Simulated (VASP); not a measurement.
# Mg (a cell with a defect) in VASP: relaxation of the atoms with PBE

Aim: the relaxation of the atoms of Mg (a cell with a defect) with PBE.

Everything below comes from runs of VASP 6.6.1. Logs are shortened: lines on timing, memory, paths and dates and some standing lists are left out, and cuts for length are marked.

## 1. The cell of the first run

The cell holds a defect, 35 atoms: a = 9.553 Å, b = 9.553 Å, c = 10.439 Å, α = 90.00°, β = 90.00°, γ = 120.00°.

## 2. Relaxation of the atoms, PBE

Input file INCAR:

```
SYSTEM = Mg
PREC     = Accurate       ! precision mode
ENCUT    = 520            ! plane-wave cutoff, eV
EDIFF    = 1E-7           ! SCF threshold, eV
ISMEAR   = 1              ! smearing method
SIGMA    = 0.1            ! smearing width, eV
LREAL    = Auto         
LASPH    = .TRUE.         ! aspherical terms in the spheres
NELM     = 80             ! most SCF steps
ALGO     = Normal         ! electronic algorithm
ISIF     = 2              ! what is computed and relaxed
LWAVE    = .FALSE.        ! write WAVECAR
LCHARG   = .FALSE.        ! write CHGCAR
GGA      = PE             ! functional
IBRION   = 2              ! ionic algorithm
NSW      = 100            ! ionic steps
EDIFFG   = -0.02          ! ionic threshold
KPAR     = 4
```

Input file KPOINTS:

```
regular mesh
0
G
  3 3 3
  0 0 0
```

Input file POSCAR:

```
Mg
1.0
    9.5529460800      0.0000000000      0.0000000000
   -4.7764730400      8.2730939900      0.0000000000
    0.0000000000      0.0000000000     10.4389381200
Mg
35
Direct
    0.1111111110      0.2222222220      0.1250000000
    0.5555559990      0.4444440010      0.3750000000
    0.1111111110      0.2222222220      0.6250000000
    0.2222222220      0.1111111110      0.8750000000
    0.1111111110      0.5555555560      0.1250000000
    0.2222222220      0.4444444440      0.3750000000
    0.1111111110      0.5555555560      0.6250000000
    0.2222222220      0.4444444440      0.8750000000
    0.1111111110      0.8888888890      0.1250000000
    0.2222222220      0.7777777780      0.3750000000
    0.1111111110      0.8888888890      0.6250000000
    0.2222222220      0.7777777780      0.8750000000
    0.4444444440      0.2222222220      0.1250000000
    0.5555555560      0.1111111110      0.3750000000
    0.4444444440      0.2222222220      0.6250000000
    0.5555555560      0.1111111110      0.8750000000
    0.4444444440      0.5555555560      0.1250000000
    0.4444444440      0.5555555560      0.6250000000
    0.5555555560      0.4444444440      0.8750000000
    0.4444444440      0.8888888890      0.1250000000
    0.5555555560      0.7777777780      0.3750000000
    0.4444444440      0.8888888890      0.6250000000
    0.5555555560      0.7777777780      0.8750000000
    0.7777777780      0.2222222220      0.1250000000
    0.8888888890      0.1111111110      0.3750000000
    0.7777777780      0.2222222220      0.6250000000
    0.8888888890      0.1111111110      0.8750000000
    0.7777777780      0.5555555560      0.1250000000
    0.8888888890      0.4444444440      0.3750000000
    0.7777777780      0.5555555560      0.6250000000
    0.8888888890      0.4444444440      0.8750000000
    0.7777777780      0.8888888890      0.1250000000
    0.8888888890      0.7777777780      0.3750000000
    0.7777777780      0.8888888890      0.6250000000
    0.8888888890      0.7777777780      0.8750000000
```

Potentials or basis: VASP PAW PBE potentials, release 64 (Mg).

On the command line:

```console
cat potpaw_PBE.64/Mg/POTCAR > POTCAR
mpirun -np 4 vasp_std > vasp.out
```

OUTCAR:

```text
SYSTEM = Mg
   PREC = Accurate
   ENCUT = 520
   EDIFF = 1E-7
   ISMEAR = 1
   LREAL = Auto
   LASPH = .TRUE.
   NELM = 80
   ISIF = 2
   GGA = PE
   IBRION = 2
   NSW = 100
   EDIFFG = -0.02

 ion  position               nearest neighbor table
   1  0.111  0.222  0.125-  13 3.18  24 3.18   9 3.18  32 3.18  17 3.18   5 3.18  25 3.19  27 3.19
                             4 3.19   8 3.19   6 3.19
   2  0.556  0.444  0.375-  29 3.18  14 3.18  33 3.18   6 3.18  21 3.18  30 3.19  28 3.19  15 3.19
                            13 3.19  18 3.19  17 3.19
   3  0.111  0.222  0.625-  15 3.18  26 3.18  11 3.18  34 3.18  18 3.18   7 3.18   4 3.19  27 3.19
                            25 3.19   8 3.19   6 3.19
   4  0.222  0.111  0.875-  27 3.18  12 3.18   8 3.18  35 3.18  19 3.18  16 3.18   1 3.19   3 3.19
                            13 3.19  15 3.19  11 3.19   9 3.19
   5  0.111  0.556  0.125-  17 3.18  28 3.18  20 3.18   9 3.18  24 3.18   1 3.18  29 3.19  31 3.19
                            10 3.19  12 3.19   8 3.19   6 3.19
   6  0.222  0.444  0.375-  29 3.18  25 3.18  10 3.18  21 3.18   2 3.18  18 3.19  17 3.19   1 3.19
                             3 3.19   5 3.19   7 3.19
   7  0.111  0.556  0.625-  18 3.18  30 3.18  22 3.18  11 3.18  26 3.18   3 3.18  29 3.19  31 3.19
                            10 3.19  12 3.19   8 3.19   6 3.19
   8  0.222  0.444  0.875-  31 3.18  27 3.18   4 3.18  19 3.18  12 3.18  23 3.18  17 3.19  18 3.19
                             1 3.19   3 3.19   7 3.19   5 3.19
   9  0.111  0.889  0.125-  20 3.18  32 3.18  13 3.18   1 3.18  28 3.18   5 3.18  10 3.19  12 3.19
[... 39 lines left out ...]
  29  0.889  0.444  0.375-   2 3.18   6 3.18  14 3.18  25 3.18  10 3.18  33 3.18   5 3.19   7 3.19
                            26 3.19  24 3.19  30 3.19  28 3.19
  30  0.778  0.556  0.625-   7 3.18  11 3.18  34 3.18  18 3.18  26 3.18  15 3.18   2 3.19  19 3.19
                            33 3.19  35 3.19  31 3.19  29 3.19
  31  0.889  0.444  0.875-   8 3.18  19 3.18  16 3.18  27 3.18  12 3.18  35 3.18   5 3.19   7 3.19
                            24 3.19  26 3.19  30 3.19  28 3.19
  32  0.778  0.889  0.125-   9 3.18   1 3.18  24 3.18  28 3.18  17 3.18  20 3.18  21 3.19  23 3.19
                            33 3.19  35 3.19  27 3.19  25 3.19
  33  0.889  0.778  0.375-  10 3.18  21 3.18  25 3.18   2 3.18  29 3.18  11 3.19   9 3.19  32 3.19
                            34 3.19  28 3.19  30 3.19
  34  0.778  0.889  0.625-  11 3.18   3 3.18  26 3.18  30 3.18  18 3.18  22 3.18  21 3.19  23 3.19
                            33 3.19  35 3.19  27 3.19  25 3.19
  35  0.889  0.778  0.875-  12 3.18  23 3.18   4 3.18  27 3.18  19 3.18  31 3.18  11 3.19   9 3.19
                            32 3.19  34 3.19  30 3.19  28 3.19

  LATTYP: Found a hexagonal cell.
 ALAT       =     9.5529460800
 C/A-ratio  =     1.0927454246

  Lattice vectors:

 A1 = (   9.5529460800,   0.0000000000,   0.0000000000)
 A2 = (  -4.7764730400,   8.2730939900,   0.0000000000)
 A3 = (   0.0000000000,   0.0000000000,  10.4389381200)

Analysis of symmetry for initial positions (statically):
[... 192 lines left out ...]
   IMIX   =      4    mixing-type and parameters
     AMIX     =   0.40;   BMIX     =  1.00
     AMIX_MAG =   1.60;   BMIX_MAG =  1.00
  volume/ion in A,a.u.               =      23.57       159.07
  Fermi-wavevector in a.u.,A,eV,Ry     =   0.719372  1.359416  7.040965  0.517496
  Thomas-Fermi vector in A             =   1.808551
   LORBIT       =      0    0 simple, 1 ext, 2 COOP (PROOUT), +10 PAW based schemes
   GGA     = PE    functional components
   LHFCALC =     F    Hartree Fock is set to
   AEXX    =    0.0000 exact exchange contribution
   IVDW    =     0    specifies the selected vdW correction
   LEPSILON=     F    determine dielectric tensor
   LRPA    =     F    only Hartree local field effects (RPA)
 conjugate gradient relaxation of ions
 non-spin polarized calculation
 Methfessel and Paxton  Order N= 1 SIGMA  =   0.10
  energy-cutoff  :      520.00
  volume of cell :      825.01
 maximum number of plane-waves:     22254
 NGX is ok and might be reduce to    72
   NGX = 35   NGY = 35   NGZ = 39

--------------------------------------- Ionic step        1  -------------------------------------------

 number of electron      70.0000000 magnetization

 Free energy of the ion-electron system (eV)
  ---------------------------------------------------
  ext. energy  EPLUGINS =         0.00000000
  ---------------------------------------------------
  free energy    TOTEN  =       -51.56058444 eV

  energy without entropy =      -51.56928345  energy(sigma->0) =      -51.56348411

------------------------ aborting loop because EDIFF is reached ----------------------------------------

  FORCE on cell =-STRESS in cart. coord.  units (eV):
  Direction    XX          YY          ZZ          XY          YZ          ZX
  --------------------------------------------------------------------------------------
  -------------------------------------------------------------------------------------
  Total        0.2976146      0.2976146     -4.2551771     -0.0000000     -0.0000000      0.0000000
  in kB        0.5779672      0.5779672     -8.2635491     -0.0000000     -0.0000000      0.0000000
  external PRESSURE =      -2.3692049 kB  Pullay stress =       0.0000000 kB
[... 263 lines left out ...]
--------------------------------------- Ionic step        5  -------------------------------------------

 number of electron      70.0000000 magnetization

 Free energy of the ion-electron system (eV)
  ---------------------------------------------------
  ext. energy  EPLUGINS =         0.00000000
  ---------------------------------------------------
  free energy    TOTEN  =       -51.57213182 eV

  energy without entropy =      -51.58451841  energy(sigma->0) =      -51.57626068

 E-fermi :   2.3941     XC(G=0):  -8.3896

 val. band max:        2.3912929262   @ k =   0.3333   0.3333   0.0000
 cond. band min:       2.4013059572   @ k =   0.3333   0.0000   0.3333
 fundamental gap:      0.0100130310
 Fermi energy:         2.3940719717

 k-point     1 :       0.0000    0.0000    0.0000
  band No.  band energies     occupation
      1      -4.3725      2.00000
      2      -3.0370      2.00000
      3      -2.9713      2.00000
      4      -2.2684      2.00000
      5      -2.2655      2.00000
      6      -2.2655      2.00000
[... 289 lines left out ...]
     46       4.2137     -0.00000
     47       4.2201     -0.00000
 [bands above 47 left out]

------------------------ aborting loop because EDIFF is reached ----------------------------------------

  FORCE on cell =-STRESS in cart. coord.  units (eV):
  Direction    XX          YY          ZZ          XY          YZ          ZX
  --------------------------------------------------------------------------------------
  -------------------------------------------------------------------------------------
  Total        0.1448975      0.1448975     -4.1408791      0.0000000      0.0000000      0.0000000
  in kB        0.2813909      0.2813909     -8.0415826      0.0000000      0.0000000      0.0000000
  external PRESSURE =      -2.4929336 kB  Pullay stress =       0.0000000 kB
[... 50 lines left out ...]
  FREE ENERGIE OF THE ION-ELECTRON SYSTEM (eV)
  ---------------------------------------------------
  free  energy   TOTEN  =       -51.5721318206 eV

  energy  without entropy=      -51.5845184095  energy(sigma->0) =      -51.57626068

 reached required accuracy - stopping structural energy minimisation
```

OSZICAR:

```text
N       E                     dE             d eps       ncg     rms          rms(c)
DAV:   1     0.788843305761E+02    0.78884E+02   -0.20328E+04   636   0.964E+02
DAV:   2    -0.443361392308E+02   -0.12322E+03   -0.11616E+03   730   0.104E+02
DAV:   3    -0.517246205006E+02   -0.73885E+01   -0.69768E+01   816   0.195E+01
[... 40 lines left out ...]
DAV:   3    -0.515721309147E+02    0.55781E-04   -0.58681E-04   776   0.781E-02    0.194E-02
DAV:   4    -0.515721298247E+02    0.10900E-05   -0.65981E-05   744   0.241E-02    0.892E-03
DAV:   5    -0.515721315027E+02   -0.16780E-05   -0.58889E-06   739   0.773E-03    0.308E-03
DAV:   6    -0.515721318147E+02   -0.31196E-06   -0.43702E-07   728   0.230E-03    0.612E-04
DAV:   7    -0.515721318206E+02   -0.59154E-08   -0.90717E-08   403   0.716E-04
   5 F= -.51572132E+02 E0= -.51576261E+02  d E =-.115474E-01
```

CONTCAR:

```text
Mg
   1.00000000000000
     9.5529460799999999    0.0000000000000000    0.0000000000000000
    -4.7764730399999999    8.2730939899999996    0.0000000000000000
     0.0000000000000000    0.0000000000000000   10.4389381199999995
  Mg
    35
Direct
     0.1123821023613514    0.2209512306386474    0.1254361657607357
     0.5541569387955618    0.4432144708675022    0.3750000000000000
     0.1123821023613514    0.2209512306386474    0.6245638342392643
     0.2222222219999992    0.1111111109999996    0.8750000000000000
     0.1115600663005748    0.5557800336502892    0.1241443200362326
     0.2223917520719379    0.4432149138674998    0.3750000000000000
[... 27 lines left out ...]
     0.7790714017613882    0.8895357008806942    0.6253987620037021
     0.8875412398040433    0.7764177436552893    0.8750000000000000

  0.00000000E+00  0.00000000E+00  0.00000000E+00
  0.00000000E+00  0.00000000E+00  0.00000000E+00
  0.00000000E+00  0.00000000E+00  0.00000000E+00
  0.00000000E+00  0.00000000E+00  0.00000000E+00
  0.00000000E+00  0.00000000E+00  0.00000000E+00
  0.00000000E+00  0.00000000E+00  0.00000000E+00
[... 27 lines left out ...]
  0.00000000E+00  0.00000000E+00  0.00000000E+00
  0.00000000E+00  0.00000000E+00  0.00000000E+00
```

It took 10 min on 4 MPI ranks of Intel Xeon Platinum 8259CL at 2.50GHz (Skylake/Cascade Lake), shared host; peak memory 1 GiB.

What came out:

```
Free energy                  : -51.5721 eV
Energy gained by relaxing    : 0.3 meV/atom
Ionic steps                  : 5
Pressure after relaxing      : -0.2 GPa
Largest force after relaxing : 0.013 eV/Å
Band gap on the k mesh       : zero (bands 35 and 36 overlap by 0.77 eV)
```

Forces on the atoms (eV/Å):
```
Mg   0.006 -0.003 -0.002
Mg   0.002 -0.004  0.000
Mg   0.006 -0.003  0.002
Mg   0.000  0.000  0.000
Mg  -0.001  0.000  0.003
Mg  -0.002 -0.004  0.000
Mg  -0.001  0.000 -0.003
Mg  -0.001 -0.013  0.000
Mg   0.000  0.007 -0.002
Mg  -0.005  0.000  0.000
Mg   0.000  0.007  0.002
Mg  -0.012  0.005  0.000
Mg  -0.006 -0.003 -0.002
Mg  -0.003  0.004  0.000
Mg  -0.006 -0.003  0.002
Mg  -0.011  0.007  0.000
Mg   0.000  0.000 -0.005
Mg   0.000  0.000  0.005
Mg   0.001 -0.013  0.000
Mg   0.000  0.000 -0.005
Mg   0.000  0.000  0.000
Mg   0.000  0.000  0.005
Mg   0.000  0.000  0.000
Mg   0.000  0.001  0.003
Mg   0.003  0.004  0.000
Mg   0.000  0.001 -0.003
Mg   0.011  0.007  0.000
Mg   0.001  0.000  0.003
Mg   0.000  0.000  0.000
Mg   0.001  0.000 -0.003
Mg   0.000  0.000  0.000
Mg   0.000  0.000 -0.005
Mg   0.005  0.000  0.000
Mg   0.000  0.000  0.005
Mg   0.012  0.005  0.000
```

The path:
| step | energy change (eV) | largest force (eV/Å) | pressure (GPa) |
| --- | --- | --- | --- |
| 1 | 0.0000 | 0.0792 | -0.24 |
| 2 | -0.0037 | 0.0676 | -0.24 |
| 3 | -0.0105 | 0.0286 | -0.25 |
| 4 | -0.0045 | 0.0603 | -0.25 |
| 5 | -0.0115 | 0.0129 | -0.25 |

Final structure:
```
CELL_PARAMETERS angstrom
9.55295 0.00000 0.00000
-4.77647 8.27309 0.00000
0.00000 0.00000 10.43894
ATOMIC_POSITIONS crystal
Mg 0.11238 0.22095 0.12544
Mg 0.55416 0.44321 0.37500
Mg 0.11238 0.22095 0.62456
Mg 0.22222 0.11111 0.87500
Mg 0.11156 0.55578 0.12414
Mg 0.22239 0.44322 0.37500
Mg 0.11156 0.55578 0.62586
Mg 0.22221 0.44579 0.87500
Mg 0.11238 0.89143 0.12544
Mg 0.22239 0.77918 0.37500
Mg 0.11238 0.89143 0.62456
Mg 0.22221 0.77642 0.87500
Mg 0.44190 0.22095 0.12544
Mg 0.55416 0.11094 0.37500
Mg 0.44190 0.22095 0.62456
Mg 0.55692 0.11112 0.87500
Mg 0.44380 0.55426 0.12460
Mg 0.44380 0.55426 0.62540
Mg 0.55692 0.44579 0.87500
Mg 0.44380 0.88954 0.12460
Mg 0.55556 0.77778 0.37500
Mg 0.44380 0.88954 0.62540
Mg 0.55556 0.77778 0.87500
Mg 0.77755 0.22177 0.12414
Mg 0.89012 0.11094 0.37500
Mg 0.77755 0.22177 0.62586
Mg 0.88754 0.11112 0.87500
Mg 0.77755 0.55578 0.12414
Mg 0.88889 0.44444 0.37500
Mg 0.77755 0.55578 0.62586
Mg 0.88889 0.44444 0.87500
Mg 0.77907 0.88954 0.12460
Mg 0.89012 0.77918 0.37500
Mg 0.77907 0.88954 0.62540
Mg 0.88754 0.77642 0.87500
```

Levels at points of the mesh, in eV from the Fermi level:
| k point | band 30 | band 31 | band 32 | band 33 | band 34 | band 35 | band 36 | band 37 | band 38 | band 39 |
| --- | --- | --- | --- | --- | --- | --- | --- | --- | --- | --- |
| (0.00, 0.00, 0.00) | 0.31 | 0.32 | 0.38 | 0.38 | 0.38 | 0.43 | 0.43 | 0.46 | 0.46 | 0.63 |
